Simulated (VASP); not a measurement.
Set up this calculation in VASP 6.6.1, as the native input.

| Property | Result |
| --- | --- |
| Task | single point |
| Functional | PBE |
| Dispersion | D3(BJ) |
| Potentials or basis | VASP PAW PBE potentials, release 64 (Rb_sv, As, F) |
| Cutoff | 520 eV |
| k mesh | 1 × 1 × 1 |
| Occupations | fermi-dirac, width 0.05 eV |
| Spin | no spin polarisation |
| Dipole correction | no |
| Further INCAR settings | LREAL = Auto; ALGO = Normal; EDIFF = 1e-06; NBANDS = 86 |

The structure of Rb6As2F11 (a cell with a defect) lies in POSCAR:

```
Rb6As2F11
1.0
   -3.2022850000      5.0842190000      6.7691670000
    5.6342910000     -1.9246210000      6.7691670000
    5.5298650000      7.0088400000      0.0000000000
Rb As F
6 2 11
Direct
    0.2977523571      0.0881887787      0.6391488155
    0.2788823031      0.9155630400      0.2665367093
    0.7770720928      0.3864684137      0.2397401747
    0.7570583331      0.8373475960      0.3855169195
    0.7111558220      0.1082212151      0.7594713078
    0.1291340894      0.6557630774      0.7983131872
    0.0306268216      0.0394113382     -0.0141195375
    0.4898853079      0.5006353869      0.5037423009
   -0.1129368674      0.8833566251     -0.0678396885
    0.5362699437      0.6341990372      0.5887534811
    0.8475434119      0.2413202548     -0.0495297778
    0.6947906214      0.3635227575      0.5335798584
    0.0407069928     -0.0444888466      0.5376656573
    0.3864941213      0.4091429194      0.6816141187
    0.5155628664      0.0923849062      0.4359881820
    1.1961834411      0.1655202959      0.9682208837
    0.2680636638      0.6145116959      0.4653420169
    0.2133093481      0.8723633794      1.0024707996
    0.5831605613      0.6824752252      0.2990637744
```

One way to write it, as run:

INCAR

```
SYSTEM = Rb6As2F11
PREC = Accurate ; ENCUT = 520
EDIFF = 1E-6 ; ISMEAR = -1
SIGMA = 0.05 ; LREAL = Auto
LASPH = .True. ; NELM = 100
ALGO = Normal ; ISIF = 2
LWAVE = .False. ; LCHARG = .False.
GGA = PE ; IVDW = 12
NBANDS = 86
```

KPOINTS

```
regular mesh
0
Gamma
  1 1 1
  0 0 0
```

Potentials or basis: VASP PAW PBE potentials, release 64 (Rb_sv, As, F).

The run is started by

```sh
$ cat potpaw_PBE.64/Rb_sv/POTCAR potpaw_PBE.64/As/POTCAR potpaw_PBE.64/F/POTCAR > POTCAR
$ mpirun -np 1 vasp_gam > vasp.out
```

It gave:

```json
{
  "Pressure": "-1.0 GPa",
  "Largest force": "3.577 eV/Å",
  "Band gap on the k mesh": "none (metal or under the smearing width)",
  "Dispersion energy per atom": "-0.077 eV"
}
```

Caveat: an odd number of electrons without spin polarisation forces a metal; a magnetic or distorted state may lie lower.

Wall time 3.2 min on 1 thread of Intel(R) Xeon(R) Platinum 8559C (Emerald Rapids), on a shared host, peak memory 0.63 GiB.
